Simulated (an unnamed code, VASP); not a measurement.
## GaP: VASP beside the unnamed code

One calculation is typed for both programs; each brings its own data sets and cutoff. How far apart do they land? The cell is taken from a series of VASP runs on this material, whose earlier steps may have relaxed, scaled or displaced it; both programs get it as it stands. Other levels of theory on this material are compared in a session of their own.

Program: the unnamed code. Level of theory: plane waves, with VASP 6.6.1 beside it; relaxation of cell and atoms at PBEsol. Results are calculated unless marked as measured.

### Step 1. Starting point

It takes space group P6_3mc (No. 186, hexagonal). Conventional cell: a = 3.842 Å, b = 3.842 Å, c = 6.333 Å, α = 90.00°, β = 90.00°, γ = 120.00°. Nearest to Ga lie 4 P at 2.36 to 2.37 Å. Nearest to P lie 4 Ga at 2.36 to 2.37 Å. Farther neighbours are not listed.

As a file:

```xyz
4
Lattice="3.8417 0.0000 0.0000 -1.9209 3.3270 0.0000 0.0000 0.0000 6.3329" Properties=species:S:1:pos:R:3 pbc="T T T"
Ga    0.0000    2.2180    0.0003
Ga    1.9209    1.1090    3.1668
P     0.0000    2.2180    2.3682
P     1.9209    1.1090    5.5346
```

### Step 2. VASP: relaxation of cell and atoms, PBEsol

The relaxed volume is the usual yardstick between codes: its relative difference is about their pressure difference at one cell divided by the bulk modulus.

Lines of VASP's logs that name or quote its potential files are left out.

File INCAR:

```
SYSTEM = GaP
PREC = Accurate
ENCUT = 450
EDIFF = 1E-07
NELM = 100
ISMEAR = 0
SIGMA = 0.03
LREAL = .FALSE.
ALGO = Normal
GGA = PS
NBANDS = 24
LORBIT = 11
LWAVE = .FALSE.
LCHARG = .FALSE.
KPAR = 8
IBRION = 2
NSW = 50
ISIF = 3
EDIFFG = -0.002
```

File POSCAR:

```
GaP
1.0
    3.8417188846      0.0000000000      0.0000000000
   -1.9208594423      3.3270261483      0.0000000000
    0.0000000000      0.0000000000      6.3329327300
Ga P
2 2
Direct
    0.3333333333      0.6666666667      0.0000544900
    0.6666666667      0.3333333333      0.5000544900
    0.3333333333      0.6666666667      0.3739455100
    0.6666666667      0.3333333333      0.8739455100
```

File KPOINTS:

```
Automatic mesh
0
Gamma
10 10 6
0 0 0
```

The projector-augmented-wave data sets are Ga_d and P (PBE family, release 64).

On the command line:

```sh
mpirun -np 8 vasp_std
```

Numbers of over 12 decimals in the logs are rounded to 6 here.

Log:

```text
[banner, memory and clock lines left out]
running    8 mpi-ranks, on    1 nodes
 distrk:  each k-point on    1 cores,    8 groups
 distr:  one band on    1 cores,    1 groups

 POSCAR found type information on POSCAR GaP
 POSCAR found :  2 types and       4 ions
|                                                                             |
|           W    W    AA    RRRRR   N    N  II  N    N   GGGG   !!!           |
|           W    W   A  A   R    R  NN   N  II  NN   N  G    G  !!!           |
|           W    W  A    A  R    R  N N  N  II  N N  N  G       !!!           |
|           W WW W  AAAAAA  RRRRR   N  N N  II  N  N N  G  GGG   !            |
|           WW  WW  A    A  R   R   N   NN  II  N   NN  G    G                |
|           W    W  A    A  R    R  N    N  II  N    N   GGGG   !!!           |
|                                                                             |
|     For optimal performance we recommend to set                             |
|       NCORE = 2 up to number-of-cores-per-socket                            |
|     NCORE specifies how many cores store one orbital (NPAR=cpu/NCORE).      |
|     This setting can greatly improve the performance of VASP for DFT.       |
|     The default, NCORE=1 might be grossly inefficient on modern             |
|     multi-core architectures or massively parallel machines. Do your        |
|     Unfortunately you need to use the default for GW and RPA                |
|     calculations (for HF NCORE is supported but not extensively tested      |
|     yet).                                                                   |
|                                                                             |

|                                                                             |
|               ----> ADVICE to this user running VASP <----                  |
|                                                                             |
|     You enforced a specific xc type in the INCAR file but a different       |
|     [... a line on the potential file left out ...]
|     I HOPE YOU KNOW WHAT YOU ARE DOING!                                     |
|                                                                             |

 LDA part: xc-table for (Slater+PW92), standard interpolation
 POSCAR, INCAR and KPOINTS ok, starting setup
 FFT: planning ... GRIDC
 FFT: planning ... GRID_SOFT
 FFT: planning ... GRID
 WAVECAR not read
 entering main loop
       N       E                     dE             d eps       ncg     rms          rms(c)
DAV:   1     0.226396920648E+03    0.22640E+03   -0.16156E+04  2704   0.204E+03
DAV:   2     0.396233755532E+01   -0.22243E+03   -0.21631E+03  2976   0.441E+02
DAV:   3    -0.196933825501E+02   -0.23656E+02   -0.23374E+02  3328   0.117E+02
DAV:   4    -0.203698031299E+02   -0.67642E+00   -0.67554E+00  3368   0.218E+01
DAV:   5    -0.203859900014E+02   -0.16187E-01   -0.16184E-01  3528   0.291E+00    0.585E+00
DAV:   6    -0.198899165991E+02    0.49607E+00   -0.93488E-01  3888   0.151E+01    0.352E+00
DAV:   7    -0.198166553602E+02    0.73261E-01   -0.37563E-01  3352   0.368E+00    0.129E+00
DAV:   8    -0.198128727504E+02    0.37826E-02   -0.68711E-02  3464   0.348E+00    0.213E-01
DAV:   9    -0.198124325240E+02    0.44023E-03   -0.94148E-03  3448   0.181E+00    0.724E-02
DAV:  10    -0.198124458778E+02   -0.13354E-04   -0.11467E-03  3736   0.400E-01    0.307E-02
DAV:  11    -0.198125305603E+02   -0.84683E-04   -0.24015E-04  3584   0.127E-01    0.242E-02
DAV:  12    -0.198125255835E+02    0.49768E-05   -0.24245E-05  3344   0.495E-02    0.214E-02
DAV:  13    -0.198125255080E+02    0.75468E-07   -0.86603E-07  3576   0.650E-03
   1 F= -.19812526E+02 E0= -.19812526E+02  d E =-.198125E+02
[...]
2 F= -.19812598E+02 E0= -.19812598E+02  d E =-.727143E-04
[...]
3 F= -.19814153E+02 E0= -.19814153E+02  d E =-.162716E-02
[...]
4 F= -.19814159E+02 E0= -.19814159E+02  d E =-.163352E-02
[...]
5 F= -.19814158E+02 E0= -.19814158E+02  d E =-.163261E-02
[...]
6 F= -.19814158E+02 E0= -.19814158E+02  d E =-.333793E-06
[...]
7 F= -.19814159E+02 E0= -.19814159E+02  d E =-.441843E-06
 curvature:  -0.73 expect dE=-0.280E-05 dE for cont linesearch -0.273E-07
 trial: gam= 0.37775 g(F)=  0.668E-07 g(S)=  0.378E-05 ort = 0.135E-06 (trialstep = 0.126E+00)
 search vector abs. value=  0.402E-05
 bond charge predicted
       N       E                     dE             d eps       ncg     rms          rms(c)
DAV:   1    -0.198141593882E+02   -0.82207E-06   -0.74648E-06  3544   0.421E-02    0.446E-03
DAV:   2    -0.198141589583E+02    0.42987E-06   -0.10668E-06  3248   0.180E-02    0.215E-03
DAV:   3    -0.198141588638E+02    0.94526E-07   -0.16100E-07  1544   0.639E-03
   8 F= -.19814159E+02 E0= -.19814159E+02  d E =-.306198E-06
 trial-energy change:   -0.000000  1 .order   -0.000000   -0.000000    0.000000
 step:   0.1003(harm=  0.1003)  dis= 0.00000  next Energy=   -19.814159 (dE=-0.196E-06)
 reached required accuracy - stopping structural energy minimisation
```

Parts of OUTCAR (step 2):

```text
ion  position               nearest neighbor table
   1  0.333  0.667  0.000-   4 2.36   4 2.36   4 2.36   3 2.37
   2  0.667  0.333  0.500-   3 2.36   3 2.36   3 2.36   4 2.37
   3  0.333  0.667  0.374-   2 2.36   2 2.36   2 2.36   1 2.37
   4  0.667  0.333  0.874-   1 2.36   1 2.36   1 2.36   2 2.37

  LATTYP: Found a hexagonal cell.
 ALAT       =     3.8417188846
 C/A-ratio  =     1.6484633364

 Subroutine GETGRP returns: Found 12 space group operations
 (whereof  6 operations were pure point group operations)

The static configuration has the point symmetry C_3v.
 The point group associated with its full space group is C_6v.

 Found     56 irreducible k-points:

   k-points           NKPTS =     56   k-points in BZ     NKDIM =     56   number of bands    NBANDS=     24

   dimension x,y,z NGX =    28 NGY =   28 NGZ =   48
   dimension x,y,z NGXF=    56 NGYF=   56 NGZF=   96

   ENCUT  =  450.0 eV  33.07 Ry    5.75 a.u.   6.64  6.64 10.95*2*pi/ulx,y,z

   NELECT =      36.0000    total number of electrons

 k-points in reciprocal lattice and weights: Automatic mesh
   0.00000000  0.00000000  0.00000000       0.002
   0.10000000 -0.00000000  0.00000000       0.010
   0.20000000 -0.00000000  0.00000000       0.010
   0.30000000 -0.00000000  0.00000000       0.010
   0.40000000 -0.00000000  0.00000000       0.010
   0.50000000  0.00000000  0.00000000       0.005
   0.10000000  0.10000000  0.00000000       0.010
   0.20000000  0.10000000  0.00000000       0.020
   0.30000000  0.10000000  0.00000000       0.020
[...]
0.40000000  0.20000000  0.50000000       0.010
   0.30000000  0.30000000  0.50000000       0.010

 average (electrostatic) potential at core
       1 -65.1224       2 -65.1224       3 -83.3128       4 -83.3128

 E-fermi :   4.9130

 k-point     1 :       0.0000    0.0000    0.0000
  band No.  band energies     occupation
    ...
     14       3.4886      2.00000
     15       3.4886      2.00000
     16       4.5703      2.00000
     17       4.7602      2.00000
     18       4.7602      2.00000
     19       6.0592      0.00000
     20       6.5955      0.00000
     21       8.3389      0.00000
     22       8.3390      0.00000
     23       8.7239      0.00000
    ...

 k-point     2 :       0.1000   -0.0000    0.0000
  band No.  band energies     occupation
    ...
     14       2.6130      2.00000
     15       3.2701      2.00000
     16       3.8290      2.00000
     17       4.4350      2.00000
     18       4.6189      2.00000
     19       6.7472      0.00000
     20       7.1668      0.00000
     21       8.2469      0.00000
     22       8.5985      0.00000
     23       9.0182      0.00000
    ...

 k-point     3 :       0.2000   -0.0000    0.0000
  band No.  band energies     occupation
    ...
     14       1.2569      2.00000
     15       2.3271      2.00000
     16       2.8076      2.00000
     17       3.9995      2.00000
     18       4.2685      2.00000
     19       6.8421      0.00000
     20       7.6982      0.00000
     21       9.0030      0.00000
     22       9.1157      0.00000
     23       9.1181      0.00000
    ...

  Total        0.0029753      0.0029753      0.0066842      0.0000000      0.0000000     -0.0000000
  in kB        0.0594017      0.0594017      0.1334492      0.0000000      0.0000000     -0.0000000
  external PRESSURE =       0.0840842 kB  Pullay stress =       0.0000000 kB

  energy-cutoff  :      450.00
  volume of cell :       80.25
      direct lattice vectors                 reciprocal lattice vectors
     3.830532895  0.000000000  0.000000000     0.261060283  0.150723224  0.000000000
    -1.915266447  3.317338797 -0.000000000     0.000000000  0.301446449  0.000000000
    -0.000000000 -0.000000000  6.315330788     0.000000000  0.000000000  0.158344833

 POSITION                                       TOTAL-FORCE (eV/Angst)
 -----------------------------------------------------------------------------------
     -0.00000      2.21156      0.00036         0.000000      0.000000     -0.000341
      1.91527      1.10578      3.15803         0.000000      0.000000     -0.000341
     -0.00000      2.21156      2.36157        -0.000000     -0.000000      0.000341
      1.91527      1.10578      5.51923        -0.000000     -0.000000      0.000341
 -----------------------------------------------------------------------------------
    total drift:                               -0.000000     -0.000000     -0.000586

  FREE ENERGIE OF THE ION-ELECTRON SYSTEM (eV)
  ---------------------------------------------------
  free  energy   TOTEN  =       -19.8141588638 eV

  energy  without entropy=      -19.8141588638  energy(sigma->0) =      -19.81415886

 reached required accuracy - stopping structural energy minimisation

 total charge
# of ion       s       p       d       tot
------------------------------------------
    1        0.864   0.862  10.014  11.740
    2        0.864   0.862  10.014  11.740
    3        1.017   1.514   0.000   2.531
    4        1.017   1.514   0.000   2.531
--------------------------------------------------
tot          3.761   4.752  20.029  28.542

[... 3 further parts left out ...]
```

CONTCAR:

```
GaP
   1.00000000000000
     3.8305328949785165    0.0000000000000000    0.0000000000000000
    -1.9152664474892582    3.3173387971209940   -0.0000000000000000
    -0.0000000000000000   -0.0000000000000000    6.3153307876610336
  Ga              P
     2     2
Direct
     0.3333333332999970    0.6666666667000030    0.0000576734323216
     0.6666666667000030    0.3333333332999970    0.5000576734323214
     0.3333333332999970    0.6666666667000030    0.3739423265676737
     0.6666666667000030    0.3333333332999970    0.8739423265676738
```

(Continued in part 2 of 2.)

[Lines on the potential files, build, host, timing and source positions are cut from VASP's logs without a mark.]

[Logs are printed without paths, hosts, clocks, repeated set-up lines and the standing remarks that a program may print on its own settings, such as how far it seeks lower states.]

[Hosts, paths, dates, database ids (printed as entryN), source tags and the programs' standing remarks are cut or masked in the printed files.]
